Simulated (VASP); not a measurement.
# SrHI (P1) in VASP: notebook

SrHI is run at these levels: PBEsol; tasks: single point.

Everything below comes from runs of VASP 6.6.1. Logs are shortened: lines on timing, memory, paths and dates and some standing lists are left out, and cuts for length are marked.

### Step 1. The cell of the first run

The typed cell holds 18 atoms: a = 6.381 Å, b = 8.723 Å, c = 10.089 Å, α = 90.00°, β = 108.43°, γ = 90.00°.

### Step 2. Single point, PBEsol

INCAR reads:

```
SYSTEM = SrHI
PREC = Accurate ; ENCUT = 520
EDIFF = 1E-6 ; ISMEAR = -1
SIGMA = 0.2241 ; LREAL = Auto
LASPH = .True. ; NELM = 100
ALGO = Normal ; ISIF = 2
LWAVE = .False. ; LCHARG = .True.
GGA = PS ; LELF = .True.
LVHAR = .True. ; NBANDS = 69
```

KPOINTS reads:

```
Automatic mesh
0
Gamma
  2 1 2
  0.5 0 0.5
```

POSCAR reads:

```
SrHI
1.0
   -4.5120963847      4.5120963847      0.0000000000
    0.0000000000      0.0000000000     -8.7227669756
   -4.5120963847     -9.0241927693      0.0000000000
Sr H I
6 6 6
Direct
    0.5062255188      0.7993092123      0.4994329630
    0.8430095479      0.7963296531      0.1672997654
    0.1659240560      0.8063551416      0.8322261642
   -0.0013050105      0.1978067286      0.4982148300
    0.3329221878      0.2005531049      0.1611024983
    0.6661953581      0.1927168300      0.8350101620
    0.3466092477     -0.0116093896      0.6705361341
    0.6433177439     -0.0541766164      0.2769103820
   -0.0513242582      0.0411208967     -0.0297436022
    0.1860769943     -0.0226245870      0.2961660285
    0.5364572903      0.0447256015     -0.0098415451
    0.8063171432     -0.0231603115      0.6886092558
    0.4970894847      0.2939303557      0.5037521674
    0.8331966665      0.3021392188      0.1680665191
    0.1698332515      0.2992261524      0.8348301275
   -0.0007290033      0.7021445164      0.5017409072
    0.3316660090      0.7028632104      0.1678472567
    0.6602458693      0.7046851093      0.8292511243
```

Potentials or basis: VASP PAW PBE potentials, release 64 (Sr_sv, H, I).

Run with:

```sh
$ cat potpaw_PBE.64/Sr_sv/POTCAR potpaw_PBE.64/H/POTCAR potpaw_PBE.64/I/POTCAR > POTCAR
$ mpirun -np 1 vasp_std > vasp.out
```

OUTCAR:

```text
SYSTEM = SrHI
   PREC = Accurate
   ENCUT = 520
   EDIFF = 1E-6
   ISMEAR = -1
   LREAL = Auto
   LASPH = .True.
   NELM = 100
   ISIF = 2
   GGA = PS

 ion  position               nearest neighbor table
   1  0.506  0.799  0.499-  12 2.72   7 2.80  10 2.85   8 2.95  16 3.25  18 3.26  17 3.28  16 3.35
                            13 4.32   3 4.48   2 4.49   2 4.52   3 4.54   4 4.69   6 4.70   4 4.75
   2  0.843  0.796  0.167-   8 2.33  10 2.68  17 3.22  16 3.31  18 3.33  17 3.36  14 4.31   3 4.48
                             1 4.49   1 4.52   3 4.57   6 4.70   4 4.72   5 4.73   5 4.79
   3  0.166  0.806  0.832-  12 2.73   7 2.78  18 3.29  16 3.29  17 3.34  18 3.34  15 4.30   1 4.48
                             2 4.48   1 4.54   2 4.57   6 4.64   6 4.65   5 4.66   4 4.68
   4  0.999  0.198  0.498-   7 2.97  13 3.27  14 3.29  13 3.33  15 3.34  16 4.32   5 4.53   6 4.53
                             6 4.54   5 4.55   3 4.68   1 4.69   2 4.72   1 4.75
   5  0.333  0.201  0.161-  10 2.71  11 2.82   9 2.94   8 2.96  15 3.24  14 3.29  14 3.33  13 3.38
                            17 4.34   6 4.45   6 4.48   4 4.53   4 4.55   3 4.66   2 4.73   1 4.77
   6  0.666  0.193  0.835-   9 2.30  11 2.37  12 2.71   7 2.82  13 3.29  15 3.30  14 3.33  15 3.35
                            18 4.26   5 4.45   5 4.48   4 4.53   4 4.54   3 4.64   3 4.65   2 4.70
   7  0.347  0.988  0.671-   3 2.78   1 2.80   6 2.82   4 2.97
   8  0.643  0.946  0.277-   2 2.33   1 2.95   5 2.96
   9  0.949  0.041  0.970-   6 2.30   5 2.94
  10  0.186  0.977  0.296-   2 2.68   5 2.71   1 2.85
  11  0.536  0.045  0.990-   6 2.37   5 2.82
  12  0.806  0.977  0.689-   6 2.71   1 2.72   3 2.73
  13  0.497  0.294  0.504-   4 3.27   6 3.29   4 3.33   5 3.38   1 4.32
  14  0.833  0.302  0.168-   4 3.29   5 3.29   6 3.33   5 3.33   2 4.31
  15  0.170  0.299  0.835-   5 3.24   6 3.30   4 3.34   6 3.35   3 4.30
  16  0.999  0.702  0.502-   1 3.25   3 3.29   2 3.31   1 3.35   4 4.32
  17  0.332  0.703  0.168-   2 3.22   1 3.28   3 3.34   2 3.36   5 4.34
  18  0.660  0.705  0.829-   1 3.26   3 3.29   2 3.33   3 3.34   6 4.26

  LATTYP: Found a base centered orthorhombic cell.
 ALAT       =     6.3810679020
 B/A-ratio  =     3.0000000000
 C/A-ratio  =     1.3669760469

  Lattice vectors:

 A1 = (   9.0241927694,   4.5120963846,   0.0000000000)
 A2 = (  -4.5120963847,  -9.0241927693,   0.0000000000)
 A3 = (   0.0000000000,   0.0000000000,  -8.7227669756)

Analysis of symmetry for initial positions (statically):
=====================================================================
 Subroutine PRICEL returns:
 Original cell was already a primitive cell.

 Routine SETGRP: Setting up the symmetry group for a
 base centered orthorhombic supercell.

 Subroutine GETGRP returns: Found  1 space group operations
 (whereof  1 operations were pure point group operations)
 out of a pool of  8 trial point group operations.

The static configuration has the point symmetry C_1 .

Analysis of symmetry for dynamics (positions and initial velocities):
=====================================================================
 Subroutine PRICEL returns:
 Original cell was already a primitive cell.

 Routine SETGRP: Setting up the symmetry group for a
 base centered orthorhombic supercell.

 Subroutine GETGRP returns: Found  1 space group operations
 (whereof  1 operations were pure point group operations)
 out of a pool of  8 trial point group operations.

The dynamic configuration has the point symmetry C_1 .

 Subroutine INISYM returns: Found  1 space group operations
 (whereof  1 operations are pure point group operations),
 and found     1 'primitive' translations

----------------------------------------------------------------------------------------

                                     Primitive cell

  volume of cell :     532.7608

  direct lattice vectors                    reciprocal lattice vectors
    -4.512096385  4.512096385  0.000000000    -0.147750981  0.073875490  0.000000000
     0.000000000  0.000000000 -8.722766976     0.000000000  0.000000000 -0.114642521
    -4.512096385 -9.024192769  0.000000000    -0.073875490 -0.073875490  0.000000000

  length of vectors
     6.381067902  8.722766976 10.089354237     0.165190618  0.114642521  0.104475721

  position of ions in fractional coordinates (direct lattice)
     0.506225519  0.799309212  0.499432963
     0.843009548  0.796329653  0.167299765
     0.165924056  0.806355142  0.832226164
     0.998694990  0.197806729  0.498214830
     0.332922188  0.200553105  0.161102498
     0.666195358  0.192716830  0.835010162
[... 10 lines left out ...]
     0.331666009  0.702863210  0.167847257
     0.660245869  0.704685109  0.829251124

  ion indices of the primitive-cell ions
   primitive index   ion index
                 1           1
                 2           2
                 3           3
                 4           4
                 5           5
                 6           6
[... 10 lines left out ...]
                17          17
                18          18

----------------------------------------------------------------------------------------

 KPOINTS: Automatic mesh

Automatic generation of k-mesh.
 Grid dimensions read from file:
 generate k-points for:    2    1    2

 Generating k-lattice:

  Cartesian coordinates                     Fractional coordinates (reciprocal lattice)
    -0.073875490  0.036937745  0.000000000     0.500000000  0.000000000  0.000000000
     0.000000000  0.000000000 -0.114642521     0.000000000  1.000000000  0.000000000
    -0.036937745 -0.036937745  0.000000000     0.000000000  0.000000000  0.500000000

  Length of vectors
     0.082595309  0.114642521  0.052237860

  Shift w.r.t. Gamma in fractional coordinates (k-lattice)
     0.500000000  0.000000000  0.500000000

 Subroutine IBZKPT returns following result:
 ===========================================

 Found      4 irreducible k-points:

 Following reciprocal coordinates:
            Coordinates               Weight
  0.250000  0.000000  0.250000      2.000000
  0.250000  0.000000  0.500000      2.000000
 -0.250000  0.000000  0.250000      2.000000
 -0.250000  0.000000  0.000000      2.000000
   k-points           NKPTS =      4   k-points in BZ     NKDIM =      4   number of bands    NBANDS=     69
   number of dos      NEDOS =    301   number of ions     NIONS =     18
   total plane-waves  NPLWV = 268800
   dimension x,y,z NGX =    48 NGY =   70 NGZ =   80
   dimension x,y,z NGXF=    96 NGYF=  140 NGZF=  160
   ions per type =               6   6   6
   NGX,Y,Z   is equivalent  to a cutoff of  12.51, 13.34, 13.18 a.u.
   NGXF,Y,Z  is equivalent  to a cutoff of  25.01, 26.68, 26.36 a.u.
 SYSTEM =  SrHI
   PREC   = accura    normal or accurate (medium, high low for compatibility)
   ISTART =      0    job   : 0-new  1-cont  2-samecut
   ICHARG =      2    charge: 1-file 2-atom 10-const
   ISPIN  =      1    spin polarized calculation?
   LNONCOLLINEAR =      F non collinear calculations
   LSORBIT =      F    spin-orbit coupling
   LASPH  =      T    aspherical Exc in radial PAW
   ENCUT  =  520.0 eV  38.22 Ry    6.18 a.u.  11.86 16.22 18.76*2*pi/ulx,y,z
   NELM   =    100;   NELMIN=  2; NELMDL= -5     # of ELM steps
   EDIFF  = 0.1E-05   stopping-criterion for ELM
   LREAL  =      T    real-space projection
   EDIFFG = 0.1E-04   stopping-criterion for IOM
   NSW    =      0    number of steps for IOM
   IBRION =     -1    ionic relax: 0-MD 1-quasi-New 2-CG
   NFREE  =      0    steps in history (QN), initial steepest desc. (CG)
   ISIF   =      2    stress and relaxation
   ISYM   =      2    0-nonsym 1-usesym 2-fastsym
   POTIM  = 0.5000    time-step for ionic-motion
   TEBEG  =    0.0;   TEEND  =   0.0 temperature during run
   PSTRESS=    0.0 pullay stress
   NELECT =     108.0000    total number of electrons
   NUPDOWN=      -1.0000    fix difference up-down
   EMIN   =  10.00;   EMAX   =-10.00  energy-range for DOS
   EFERMI =   0.00;   METHOD = LEGACY
   ISMEAR =    -1;   SIGMA  =   0.22  broadening in eV -4-tet -1-fermi 0-gaus
   EFERMI_NEDOS =   21; number of points for ismear=-14 and -15
   IALGO  =     38    algorithm
   IMIX   =      4    mixing-type and parameters
     AMIX     =   0.40;   BMIX     =  1.00
     AMIX_MAG =   1.60;   BMIX_MAG =  1.00
  volume/ion in A,a.u.               =      29.60       199.74
  Fermi-wavevector in a.u.,A,eV,Ry     =   0.961698  1.817345 12.583523  0.924863
  Thomas-Fermi vector in A             =   2.091092
   LORBIT       =      0    0 simple, 1 ext, 2 COOP (PROOUT), +10 PAW based schemes
   GGA     = PS    functional components
   LHFCALC =     F    Hartree Fock is set to
   AEXX    =    0.0000 exact exchange contribution
   IVDW    =     0    specifies the selected vdW correction
   LEPSILON=     F    determine dielectric tensor
   LRPA    =     F    only Hartree local field effects (RPA)
 non-spin polarized calculation
  energy-cutoff  :      520.00
  volume of cell :      532.76
 maximum number of plane-waves:     14349
   NGX = 23   NGY = 33   NGZ = 37

 number of electron     108.0000000 magnetization

 Free energy of the ion-electron system (eV)
  ---------------------------------------------------
  ext. energy  EPLUGINS =         0.00000000
  ---------------------------------------------------
  free energy    TOTEN  =       -58.54768490 eV

  energy without entropy =      -58.52403663  energy(sigma->0) =      -58.53586077

 E-fermi :   3.2107     XC(G=0):  -8.1796

 val. band max:        1.8315954285   @ k =   0.2500   0.0000   0.5000
 cond. band min:       4.6138806476   @ k =  -0.2500   0.0000   0.0000
 fundamental gap:      2.7822852191
 Fermi energy:         3.2107021553

 k-point     1 :       0.2500    0.0000    0.2500
  band No.  band energies     occupation
      1     -33.6620      2.00000
      2     -33.1307      2.00000
      3     -33.0593      2.00000
      4     -33.0230      2.00000
      5     -32.7715      2.00000
      6     -32.2534      2.00000
[... 58 lines left out ...]
     65       5.9679      0.00001
     66       6.0359      0.00001

 k-point     2 :       0.2500    0.0000    0.5000
  band No.  band energies     occupation
      1     -33.6620      2.00000
      2     -33.1307      2.00000
      3     -33.0593      2.00000
      4     -33.0230      2.00000
      5     -32.7715      2.00000
      6     -32.2534      2.00000
[... 58 lines left out ...]
     65       5.9653      0.00001
     66       6.0082      0.00001

 k-point     3 :      -0.2500    0.0000    0.2500
  band No.  band energies     occupation
      1     -33.6620      2.00000
      2     -33.1307      2.00000
      3     -33.0593      2.00000
      4     -33.0230      2.00000
      5     -32.7715      2.00000
      6     -32.2534      2.00000
[... 58 lines left out ...]
     65       6.0362      0.00001
     66       6.1357      0.00000

 k-point     4 :      -0.2500    0.0000    0.0000
  band No.  band energies     occupation
      1     -33.6620      2.00000
      2     -33.1307      2.00000
      3     -33.0593      2.00000
      4     -33.0230      2.00000
      5     -32.7715      2.00000
      6     -32.2534      2.00000
[... 58 lines left out ...]
     65       6.0619      0.00001
     66       6.1353      0.00000
 [bands above 66 left out]

------------------------ aborting loop because EDIFF is reached ----------------------------------------

  FORCE on cell =-STRESS in cart. coord.  units (eV):
  Direction    XX          YY          ZZ          XY          YZ          ZX
  --------------------------------------------------------------------------------------
  -------------------------------------------------------------------------------------
  Total       -5.4688062     -6.0797777     -8.9704102     -0.2325317     -0.1907983      0.5440473
  in kB      -16.4464001    -18.2837813    -26.9768118     -0.6992952     -0.5737897      1.6361193
  external PRESSURE =     -20.5689978 kB  Pullay stress =       0.0000000 kB

 VOLUME and BASIS-vectors are now :
 -----------------------------------------------------------------------------
  energy-cutoff  :      520.00
  volume of cell :      532.76
      direct lattice vectors                 reciprocal lattice vectors
    -4.512096385  4.512096385  0.000000000    -0.147750981  0.073875490  0.000000000
     0.000000000  0.000000000 -8.722766976     0.000000000  0.000000000 -0.114642521
    -4.512096385 -9.024192769  0.000000000    -0.073875490 -0.073875490  0.000000000

 POSITION                                       TOTAL-FORCE (eV/Angst)
 -----------------------------------------------------------------------------------
     -4.53763     -2.22284     -6.97219         0.117585     -0.114392     -1.320818
     -4.55861      2.29400     -6.94620         0.217449      0.080252     -1.133101
     -4.50375     -6.76150     -7.03365         0.177361      0.003129     -1.318293
     -6.75420      0.01022     -1.72542        -0.234473     -0.075719      1.084748
     -2.22909      0.04836     -1.74938         0.116280      0.090895      1.366421
     -6.77358     -4.52935     -1.68102         0.049344      0.045360      1.068213
[... 10 lines left out ...]
     -2.25385     -0.01818     -6.13091         0.207936      0.388954      0.987873
     -6.72075     -4.50423     -6.14680        -0.159703     -0.143691      0.792670
 -----------------------------------------------------------------------------------
    total drift:                                0.008135      0.000995      0.000600

  FREE ENERGIE OF THE ION-ELECTRON SYSTEM (eV)
  ---------------------------------------------------
  free  energy   TOTEN  =       -58.5476849038 eV

  energy  without entropy=      -58.5240366335  energy(sigma->0) =      -58.53586077
```

Wall time 3.6 min (1 thread of Intel Xeon 6975P-C (Granite Rapids), shared host); peak memory 0.58 GiB.

Results:

```
Free energy            : -58.5477 eV
Pressure               : -2.1 GPa
Largest force          : 1.374 eV/Å
Band gap on the k mesh : 2.78 eV (least direct gap 2.86 eV)
```

Forces on the atoms (eV/Å):
```
Sr   0.118 -0.114 -1.321
Sr   0.217  0.080 -1.133
Sr   0.177  0.003 -1.318
Sr  -0.234 -0.076  1.085
Sr   0.116  0.091  1.366
Sr   0.049  0.045  1.068
H    0.277 -0.040 -0.086
H   -0.421 -0.468 -0.612
H   -0.655  0.048  0.473
H   -0.071 -0.349 -0.247
H    0.220 -0.423  0.390
H    0.051  0.494 -0.161
I    0.111  0.304 -0.495
I   -0.267 -0.175 -0.704
I    0.359  0.231 -0.733
I   -0.095  0.103  0.646
I    0.208  0.389  0.988
I   -0.160 -0.144  0.793
```

Stress tensor (GPa, compression positive):
```
-1.64 -0.07  0.16
-0.07 -1.83 -0.06
 0.16 -0.06 -2.70
```

Caveat: the k points lie up to 0.72 Å⁻¹ apart; the atoms stand as in a frame of molecular dynamics; the PAW data sets were made with another functional, which shifts forces and pressure a little; spin-orbit coupling is left out, which moves the levels of the heavy elements; a shifted mesh leaves out Γ, where band edges can lie. A k mesh can miss the band edges.

(Part 1 of 2 ends here.)
